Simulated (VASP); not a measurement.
Write the native input for VASP 6.6.1 that does the following.

```yaml
Task: optics ip
Functional: PBE
Potentials_or_basis: VASP PAW PBE potentials, release 64 (Ni)
Cutoff: 320 eV
k_mesh: 19 × 19 × 19
Occupations: gaussian, width 0.1 eV
Spin: non-collinear spin, spin-orbit coupling
Window: 10
Metal: yes
Moke: yes
Further_INCAR_settings: EDIFF = 1e-06; NBANDS = 38
```

Ni:

```
CELL_PARAMETERS angstrom
0.00000 1.73757 1.73757
1.73757 0.00000 1.73757
1.73757 1.73757 0.00000
ATOMIC_POSITIONS crystal
Ni 0.00000 0.00000 0.00000
```

The input as run:

POSCAR

```
Ni
1.0
    0.0000000000      1.7375729330      1.7375729330
    1.7375729330      0.0000000000      1.7375729330
    1.7375729330      1.7375729330      0.0000000000
Ni
1
Direct
    0.0000000000      0.0000000000      0.0000000000
```

INCAR.step1

```
  PREC = Accurate
  ENCUT = 320
  ISMEAR = 0
  SIGMA = 0.1
  EDIFF = 1E-7
  LASPH = T
  KPAR = 4
  LWAVE = F
  LCHARG = T
  LSORBIT = T
  GGA_COMPAT = F
  MAGMOM = 0 0 1
  LMAXMIX = 4
  ISYM = 2
```

KPOINTS.step1

```
k-points
0
Gamma
  13 13 13
```

INCAR.step2

```
  PREC = Accurate
  ENCUT = 320
  ISMEAR = 0
  SIGMA = 0.1
  EDIFF = 1E-6
  LASPH = T
  KPAR = 4
  LWAVE = F
  LCHARG = F
  LSORBIT = T
  GGA_COMPAT = F
  MAGMOM = 0 0 1
  LMAXMIX = 4
  ISYM = 2
  ICHARG = 11
  LOPTICS = T
  NBANDS = 38
  NEDOS = 3000
  OMEGAMAX = 30
  CSHIFT = 0.2
```

KPOINTS.step2

```
k-points
0
Gamma
  19 19 19
```

Potentials or basis: VASP PAW PBE potentials, release 64 (Ni).

Run with:

```console
$ cat potpaw_PBE.64/Ni/POTCAR > POTCAR
$ cp INCAR.step1 INCAR
$ cp KPOINTS.step1 KPOINTS
$ mpirun -np 4 vasp_ncl > vasp.out
$ cp INCAR.step2 INCAR
$ cp KPOINTS.step2 KPOINTS
$ mpirun -np 4 vasp_ncl > vasp.out
```

Run time: 90 s on 4 MPI ranks on AMD EPYC 7R43 64-Core Processor (Zen 3) (shared host), peak memory 0.53 GiB a rank.
